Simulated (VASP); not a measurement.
Energy against volume of Cr (bcc, AFM order). Level of theory: PBE GGA with D3 dispersion (Becke-Johnson damping), VASP's PBE PAW potentials (set 64) (plane waves; VASP).

| V (Å³/atom) | E (eV/atom) |
|---|---|
| 10.660 | -9.99208 |
| 11.000 | -10.01629 |
| 11.340 | -10.02515 |
| 11.681 | -10.01978 |
| 12.021 | -10.00325 |

Task: Fit a third-order Birch-Murnaghan equation of state.

Result: 
The volume per atom is 11.38 Å^3/atom and the bulk modulus comes out as 210 GPa. The pressure derivative of the bulk modulus is 4.05 and the lattice constant a is 283.4 pm.

Measured: a 2.877 Å at 0 K (computed value off by -1.5 %), as given by H. Levämäki et al., Physical Review B (2014), arXiv:1402.3671 [corrected for temperature and zero-point phonon effects].

The compound is Cr in the bcc, AFM order structure. It was relaxed first.
